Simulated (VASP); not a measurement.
# SrPt5 (P6/mmm) in VASP: notebook, part 2 of 2

VASP 6.6.1. The steps go on from the part before.

### Step 3. Relaxation of shape and atoms at fixed volume, PBEsol (19.42 Å³/atom)

This run uses another cell than the first one, of 19.42 Å³/atom.

The input, INCAR:

```
SYSTEM = SrPt5
PREC = Accurate
ENCUT = 600
EDIFF = 1E-6
ISMEAR = 0
SIGMA = 0.1
LREAL = .False.
LASPH = .True.
NELM = 80
ALGO = Fast
ISIF = 4
LWAVE = .False.
LCHARG = .False.
GGA = PS
IBRION = 2
NSW = 50
EDIFFG = -0.01
LUSENCCL = .False.
```

The input, KPOINTS:

```
Automatic mesh
0
Gamma
  12 12 8
  0 0 0
```

The input, POSCAR:

```
SrPt5
1.0
    5.5203198722      0.0000000000      0.0000000000
   -2.7601599361      4.7807372463      0.0000000000
    0.0000000000      0.0000000000      4.4140867744
Sr Pt
1 5
Direct
    0.0000000000      0.0000000000      0.0000000000
    0.5000000000      0.0000000000      0.5000000000
    0.5000000000      0.5000000000      0.5000000000
    0.0000000000      0.5000000000      0.5000000000
    0.3333333333      0.6666666667      0.0000000000
    0.6666666667      0.3333333333      0.0000000000
```

Potentials or basis: VASP PAW PBE potentials, release 64 (Sr_sv, Pt).

Launch:

```
> cat potpaw_PBE.64/Sr_sv/POTCAR potpaw_PBE.64/Pt/POTCAR > POTCAR
> mpirun -np 1 vasp_std > vasp.out
```

OUTCAR:

```text
SYSTEM = SrPt5
   PREC = Accurate
   ENCUT = 600
   EDIFF = 1E-6
   ISMEAR = 0
   LREAL = .False.
   LASPH = .True.
   NELM = 80
   ISIF = 4
   GGA = PS
   IBRION = 2
   NSW = 50
   EDIFFG = -0.01

 ion  position               nearest neighbor table
   1  0.000  0.000  0.000-   5 3.19   6 3.19   5 3.19   6 3.19   6 3.19   5 3.19   3 3.53   4 3.53
                             4 3.53   3 3.53   4 3.53   4 3.53   3 3.53   3 3.53   2 3.53   2 3.53
   2  0.500  0.000  0.500-   5 2.72   6 2.72   5 2.72   6 2.72   3 2.76   4 2.76   3 2.76   4 2.76
                             1 3.53   1 3.53   1 3.53   1 3.53
   3  0.500  0.500  0.500-   5 2.72   6 2.72   5 2.72   6 2.72   2 2.76   2 2.76   4 2.76   4 2.76
                             1 3.53   1 3.53   1 3.53   1 3.53
   4  0.000  0.500  0.500-   5 2.72   6 2.72   5 2.72   6 2.72   2 2.76   2 2.76   3 2.76   3 2.76
                             1 3.53   1 3.53   1 3.53   1 3.53
   5  0.333  0.667  0.000-   2 2.72   2 2.72   4 2.72   4 2.72   3 2.72   3 2.72   6 3.19   1 3.19
                             6 3.19   1 3.19   1 3.19   6 3.19
   6  0.667  0.333  0.000-   2 2.72   2 2.72   4 2.72   4 2.72   3 2.72   3 2.72   5 3.19   1 3.19
                             5 3.19   1 3.19   1 3.19   5 3.19

  LATTYP: Found a hexagonal cell.
 ALAT       =     5.5203198722
 C/A-ratio  =     0.7996070656

  Lattice vectors:

 A1 = (   5.5203198722,   0.0000000000,   0.0000000000)
 A2 = (  -2.7601599361,   4.7807372463,   0.0000000000)
 A3 = (   0.0000000000,   0.0000000000,   4.4140867744)

Analysis of symmetry for initial positions (statically):
=====================================================================
 Subroutine PRICEL returns:
 Original cell was already a primitive cell.

 Routine SETGRP: Setting up the symmetry group for a
 hexagonal supercell.

 Subroutine GETGRP returns: Found 24 space group operations
 (whereof 24 operations were pure point group operations)
 out of a pool of 24 trial point group operations.

The static configuration has the point symmetry D_6h.

Analysis of symmetry for dynamics (positions and initial velocities):
=====================================================================
 Subroutine PRICEL returns:
 Original cell was already a primitive cell.

 Routine SETGRP: Setting up the symmetry group for a
 hexagonal supercell.

 Subroutine GETGRP returns: Found 24 space group operations
 (whereof 24 operations were pure point group operations)
 out of a pool of 24 trial point group operations.

The dynamic configuration has the point symmetry D_6h.

 Subroutine INISYM returns: Found 24 space group operations
 (whereof 24 operations are pure point group operations),
 and found     1 'primitive' translations

----------------------------------------------------------------------------------------

                                     Primitive cell

  volume of cell :     116.4930

  direct lattice vectors                    reciprocal lattice vectors
     5.520319872  0.000000000  0.000000000     0.181148923  0.104586380 -0.000000000
    -2.760159936  4.780737246  0.000000000     0.000000000  0.209172759  0.000000000
     0.000000000  0.000000000  4.414086774     0.000000000 -0.000000000  0.226547427

  length of vectors
     5.520319872  5.520319872  4.414086774     0.209172759  0.209172759  0.226547427

  position of ions in fractional coordinates (direct lattice)
     0.000000000  0.000000000  0.000000000
[... 71 lines left out ...]
   dimension x,y,z NGX =    48 NGY =   48 NGZ =   36
   dimension x,y,z NGXF=    96 NGYF=   96 NGZF=   72
   ions per type =               1   5
   NGX,Y,Z   is equivalent  to a cutoff of  14.46, 14.46, 13.56 a.u.
   NGXF,Y,Z  is equivalent  to a cutoff of  28.91, 28.91, 27.12 a.u.
 SYSTEM =  SrPt5
   PREC   = accura    normal or accurate (medium, high low for compatibility)
   ISTART =      0    job   : 0-new  1-cont  2-samecut
   ICHARG =      2    charge: 1-file 2-atom 10-const
   ISPIN  =      1    spin polarized calculation?
   LNONCOLLINEAR =      F non collinear calculations
   LSORBIT =      F    spin-orbit coupling
   LASPH  =      T    aspherical Exc in radial PAW
   ENCUT  =  600.0 eV  44.10 Ry    6.64 a.u.  11.03 11.03  8.82*2*pi/ulx,y,z
   NELM   =     80;   NELMIN=  2; NELMDL= -5     # of ELM steps
   EDIFF  = 0.1E-05   stopping-criterion for ELM
   LREAL  =      F    real-space projection
   EDIFFG = -.1E-01   stopping-criterion for IOM
   NSW    =     50    number of steps for IOM
   IBRION =      2    ionic relax: 0-MD 1-quasi-New 2-CG
   NFREE  =      1    steps in history (QN), initial steepest desc. (CG)
   ISIF   =      4    stress and relaxation
   ISYM   =      2    0-nonsym 1-usesym 2-fastsym
   POTIM  = 0.5000    time-step for ionic-motion
   TEBEG  =    0.0;   TEEND  =   0.0 temperature during run
   PSTRESS=    0.0 pullay stress
   NELECT =      60.0000    total number of electrons
   NUPDOWN=      -1.0000    fix difference up-down
   EMIN   =  10.00;   EMAX   =-10.00  energy-range for DOS
   EFERMI =   0.00;   METHOD = LEGACY
   ISMEAR =     0;   SIGMA  =   0.10  broadening in eV -4-tet -1-fermi 0-gaus
   EFERMI_NEDOS =   21; number of points for ismear=-14 and -15
   IALGO  =     68    algorithm
   IMIX   =      4    mixing-type and parameters
     AMIX     =   0.40;   BMIX     =  1.00
     AMIX_MAG =   1.60;   BMIX_MAG =  1.00
  volume/ion in A,a.u.               =      19.42       131.02
  Fermi-wavevector in a.u.,A,eV,Ry     =   1.312276  2.479842 23.430169  1.722069
  Thomas-Fermi vector in A             =   2.442680
   LORBIT       =      0    0 simple, 1 ext, 2 COOP (PROOUT), +10 PAW based schemes
   GGA     = PS    functional components
   LHFCALC =     F    Hartree Fock is set to
   AEXX    =    0.0000 exact exchange contribution
   IVDW    =     0    specifies the selected vdW correction
   LEPSILON=     F    determine dielectric tensor
   LRPA    =     F    only Hartree local field effects (RPA)
 conjugate gradient relaxation of ions
 non-spin polarized calculation
 RMM-DIIS sequential band-by-band and
 Gauss-broadening in eV      SIGMA  =   0.10
  energy-cutoff  :      600.00
  volume of cell :      116.49
 maximum number of plane-waves:      3906
 NGX is ok and might be reduce to    48
   NGX = 23   NGY = 23   NGZ = 17

--------------------------------------- Ionic step        1  -------------------------------------------

 number of electron      60.0000005 magnetization

 Free energy of the ion-electron system (eV)
  ---------------------------------------------------
  ext. energy  EPLUGINS =         0.00000000
  ---------------------------------------------------
  free energy    TOTEN  =       -39.47168485 eV

  energy without entropy =      -39.44582550  energy(sigma->0) =      -39.45875517

------------------------ aborting loop because EDIFF is reached ----------------------------------------

  FORCE on cell =-STRESS in cart. coord.  units (eV):
  Direction    XX          YY          ZZ          XY          YZ          ZX
  --------------------------------------------------------------------------------------
  -------------------------------------------------------------------------------------
  Total       -6.4084036     -6.4084036     -7.3526013      0.0000000      0.0000000      0.0000000
  in kB      -88.1374444    -88.1374444   -101.1233890      0.0000000      0.0000000      0.0000000
  external PRESSURE =     -92.4660926 kB  Pullay stress =       0.0000000 kB
[... 67 lines left out ...]
--------------------------------------- Ionic step        3  -------------------------------------------

 number of electron      60.0000003 magnetization

 Free energy of the ion-electron system (eV)
  ---------------------------------------------------
  ext. energy  EPLUGINS =         0.00000000
  ---------------------------------------------------
  free energy    TOTEN  =       -39.47440985 eV

  energy without entropy =      -39.44753102  energy(sigma->0) =      -39.46097043

 E-fermi :   7.1425     XC(G=0): -11.8671

 val. band max:        7.1369533437   @ k =   0.5000   0.0000   0.5000
 cond. band min:       7.1425497447   @ k =   0.3333   0.0000   0.2500
 fundamental gap:      0.0055964010
 Fermi energy:         7.1424784839

 k-point     1 :       0.0000    0.0000    0.0000
  band No.  band energies     occupation
      1     -27.0035      2.00000
      2      -9.1068      2.00000
      3      -9.1068      2.00000
      4      -9.0873      2.00000
      5      -1.5668      2.00000
      6       1.0689      2.00000
[... 925 lines left out ...]
     35      11.6176      0.00000
     36      11.6467      0.00000

 [... further k-points ...]

------------------------ aborting loop because EDIFF is reached ----------------------------------------

  FORCE on cell =-STRESS in cart. coord.  units (eV):
  Direction    XX          YY          ZZ          XY          YZ          ZX
  --------------------------------------------------------------------------------------
  -------------------------------------------------------------------------------------
  Total       -6.5567895     -6.5567895     -6.5639089      0.0000000      0.0000000     -0.0000000
  in kB      -90.1782577    -90.1782577    -90.2761736      0.0000000      0.0000000     -0.0000000
  external PRESSURE =     -90.2108963 kB  Pullay stress =       0.0000000 kB
[... 21 lines left out ...]
  FREE ENERGIE OF THE ION-ELECTRON SYSTEM (eV)
  ---------------------------------------------------
  free  energy   TOTEN  =       -39.4744098508 eV

  energy  without entropy=      -39.4475310177  energy(sigma->0) =      -39.46097043

 reached required accuracy - stopping structural energy minimisation
```

Run time: 15 min. Hardware: 1 × NVIDIA H100 80GB with 1 thread of AMD EPYC 7R13 (Zen 3), shared host; peak memory 1.6 GiB.

Results:

| Item | Value |
| --- | --- |
| Free energy | -39.4744 eV |
| Energy gained by relaxing | 0.5 meV/atom |
| Ionic steps | 3 |
| Pressure after relaxing | -9.0 GPa |
| Band gap on the k mesh | zero (bands 30 and 31 overlap by 1.15 eV) |

The path:
| step | energy change (eV) | largest force (eV/Å) | pressure (GPa) | volume (Å³) |
| --- | --- | --- | --- | --- |
| 1 | 0.0000 | 0.0000 | -9.25 | 116.49 |
| 2 | -0.0027 | 0.0000 | -9.06 | 116.49 |
| 3 | -0.0027 | 0.0000 | -9.02 | 116.49 |

Final structure:
```
CELL_PARAMETERS angstrom
5.53623 0.00000 0.00000
-2.76812 4.79452 0.00000
0.00000 0.00000 4.38875
ATOMIC_POSITIONS crystal
Sr 0.00000 0.00000 0.00000
Pt 0.50000 0.00000 0.50000
Pt 0.50000 0.50000 0.50000
Pt 0.00000 0.50000 0.50000
Pt 0.33333 0.66667 0.00000
Pt 0.66667 0.33333 0.00000
```

Levels at points of the mesh, in eV from the Fermi level:
| k point | band 28 | band 29 | band 30 | band 31 | band 32 | band 33 |
| --- | --- | --- | --- | --- | --- | --- |
| (0.00, 0.00, 0.00) | 0.59 | 0.75 | 0.77 | 0.77 | 1.66 | 2.78 |
| (0.50, 0.00, 0.00) | -1.11 | -1.05 | -0.83 | 0.75 | 0.96 | 2.22 |
| (0.00, 0.00, 0.50) | -0.40 | 0.59 | 0.64 | 0.64 | 0.76 | 1.37 |
| (0.50, 0.00, 0.50) | -0.59 | -0.54 | -0.28 | -0.01 | 0.59 | 1.06 |

Caveat: the PAW data sets were made with another functional, which shifts forces and pressure a little; spin-orbit coupling is left out, which moves the levels of the heavy elements.

### Step 4. Relaxation of shape and atoms at fixed volume, PBEsol (20.15 Å³/atom)

This run uses another cell than the first one, of 20.15 Å³/atom.

The input, INCAR:

```
SYSTEM = SrPt5
PREC = Accurate
ENCUT = 600
EDIFF = 1E-6
ISMEAR = 0
SIGMA = 0.1
LREAL = .FALSE.
LASPH = .TRUE.
NELM = 80
ALGO = Fast
ISIF = 4
LWAVE = .FALSE.
LCHARG = .FALSE.
GGA = PS
IBRION = 2
NSW = 50
EDIFFG = -0.01
LUSENCCL = .FALSE.
```

The input, KPOINTS:

```
Automatic mesh
0
G
  12 12 8
  0 0 0
```

Changes to POSCAR since step 3:

```diff
@@ -2,5 +2,5 @@
 1.0
-    5.5203198722      0.0000000000      0.0000000000
-   -2.7601599361      4.7807372463      0.0000000000
-    0.0000000000      0.0000000000      4.4140867744
+    5.6027821318      0.0000000000      0.0000000000
+   -2.8013910659      4.8521516580      0.0000000000
+    0.0000000000      0.0000000000      4.4468113284
 Sr Pt
```

Launch:

```
> cat potpaw_PBE.64/Sr_sv/POTCAR potpaw_PBE.64/Pt/POTCAR > POTCAR
> mpirun -np 1 vasp_std > vasp.out
```

Wall time 17 min (1 × NVIDIA H100 80GB with 1 thread of AMD EPYC 7R13 (Zen 3), shared host); peak memory 1.6 GiB.

The run converged. Its results:

| Property | Result |
| --- | --- |
| Free energy | -39.1662 eV |
| Energy gained by relaxing | 0.8 meV/atom |
| Ionic steps | 3 |
| Pressure after relaxing | -13.3 GPa |
| Band gap on the k mesh | zero (bands 30 and 31 overlap by 1.12 eV) |

Step by step:
```csv
step,energy change (eV),largest force (eV/Å),pressure (GPa),volume (Å³)
1,0.0000,0.0000,-13.61,120.89
2,-0.0044,0.0000,-13.38,120.89
3,-0.0046,0.0000,-13.30,120.89
```

Final structure:
```cif
data_structure
_symmetry_space_group_name_H-M 'P 1'
_symmetry_Int_Tables_number 1
_cell_length_a 5.6257
_cell_length_b 5.6257
_cell_length_c 4.4106
_cell_angle_alpha 90.000
_cell_angle_beta 90.000
_cell_angle_gamma 120.000
_cell_volume 120.89
loop_
_atom_site_label
_atom_site_type_symbol
_atom_site_fract_x
_atom_site_fract_y
_atom_site_fract_z
_atom_site_occupancy
Sr1 Sr 0.00000 0.00000 0.00000 1
Pt1 Pt 0.50000 0.00000 0.50000 1
Pt2 Pt 0.50000 0.50000 0.50000 1
Pt3 Pt 0.00000 0.50000 0.50000 1
Pt4 Pt 0.33333 0.66667 0.00000 1
Pt5 Pt 0.66667 0.33333 0.00000 1
```

Levels at points of the mesh, in eV from the Fermi level:
```csv
k point,band 28,band 29,band 30,band 31,band 32,band 33
"(0.00, 0.00, 0.00)",0.49,0.65,0.76,0.76,1.78,2.65
"(0.50, 0.00, 0.00)",-1.03,-0.96,-0.80,0.74,0.95,2.04
"(0.00, 0.00, 0.50)",-0.37,0.49,0.58,0.58,0.79,1.42
"(0.50, 0.00, 0.50)",-0.55,-0.51,-0.26,0.01,0.53,1.04
```

Caveat: the PAW data sets were made with another functional, which shifts forces and pressure a little; spin-orbit coupling is left out, which moves the levels of the heavy elements.

### Step 5. Single point, PBEsol (20.15 Å³/atom)

This run uses another cell than the first one, of 20.15 Å³/atom.

The input, INCAR:

```
SYSTEM = SrPt5
  PREC = Accurate
  ENCUT = 520
  EDIFF = 1E-6
  ISMEAR = 0
  SIGMA = 0.1
  LREAL = .FALSE.
  LASPH = .TRUE.
  NELM = 80
  ALGO = Fast
  ISIF = 2
  LWAVE = .FALSE.
  LCHARG = .FALSE.
  GGA = PS
  NBANDS = 39
```

KPOINTS is that of step 4.

Changes to POSCAR since step 4:

```diff
@@ -2,5 +2,5 @@
 1.0
-    5.6027821318      0.0000000000      0.0000000000
-   -2.8013910659      4.8521516580      0.0000000000
-    0.0000000000      0.0000000000      4.4468113284
+    5.6232562476      0.0000000000      0.0000000000
+   -2.8116281238      4.8698827624      0.0000000000
+    0.0000000000      0.0000000000      4.4144888515
 Sr Pt
```

Launch:

```
> cat potpaw_PBE.64/Sr_sv/POTCAR potpaw_PBE.64/Pt/POTCAR > POTCAR
> mpirun -np 1 vasp_std > vasp.out
```

Wall time 14 min (1 thread of Intel Xeon Platinum 8175M at 2.50GHz (Skylake/Cascade Lake), shared host); peak memory 0.5 GiB.

The run converged. Its results:

```yaml
Free_energy: -39.1666 eV
Pressure: -13.4 GPa
Band_gap_on_the_k_mesh: zero (bands 30 and 31 overlap by 1.12 eV)
```

Stress tensor (GPa, compression positive):
```
-13.35   0.00   0.00
  0.00 -13.35   0.00
  0.00   0.00 -13.51
```

Levels at points of the mesh, in eV from the Fermi level:
| k point | band 27 | band 28 | band 29 | band 30 | band 31 | band 32 | band 33 | band 34 |
| --- | --- | --- | --- | --- | --- | --- | --- | --- |
| (0.00, 0.00, 0.00) | -0.70 | 0.50 | 0.66 | 0.75 | 0.75 | 1.77 | 2.65 | 2.65 |
| (0.50, 0.00, 0.00) | -1.23 | -1.03 | -0.96 | -0.80 | 0.73 | 0.96 | 2.05 | 3.71 |
| (0.00, 0.00, 0.50) | -0.37 | -0.37 | 0.50 | 0.58 | 0.58 | 0.79 | 1.42 | 1.42 |
| (0.50, 0.00, 0.50) | -1.02 | -0.55 | -0.51 | -0.26 | 0.01 | 0.53 | 1.03 | 2.85 |

Caveat: the cell stands under tension; the PAW data sets were made with another functional, which shifts forces and pressure a little; spin-orbit coupling is left out, which moves the levels of the heavy elements.

### Step 6. Summary

| task | cell | cutoff (eV) | gap on the mesh (eV) | pressure (GPa) |
| --- | --- | --- | --- | --- |
| relaxation of shape and atoms at fixed volume | relaxed from a = 5.455, b = 5.455, c = 4.392 Å, angles 90.0, 90.0, 120.0°, 6 atoms | 600 | none | -5.0 |
| relaxation of shape and atoms at fixed volume | relaxed from a = 5.520, b = 5.520, c = 4.414 Å, angles 90.0, 90.0, 120.0°, 6 atoms | 600 | none | -9.0 |
| relaxation of shape and atoms at fixed volume | relaxed from a = 5.603, b = 5.603, c = 4.447 Å, angles 90.0, 90.0, 120.0°, 6 atoms | 600 | none | -13.3 |
| single point | a = 5.623, b = 5.623, c = 4.414 Å, angles 90.0, 90.0, 120.0°, 6 atoms | 520 | none | -13.4 |

Alike in all rows: level PBEsol; potentials or basis VASP PAW PBE potentials, release 64 (Sr_sv, Pt); no spin polarisation; k mesh 12 × 12 × 8; smearing gaussian 0.1 eV.

Caveats: the PAW data sets were made with another functional, which shifts forces and pressure a little; spin-orbit coupling is left out, which moves the levels of the heavy elements; the cell stands under tension (at least some runs).

Total energies depend on the potentials used, so only differences within one code and one set of settings carry meaning.
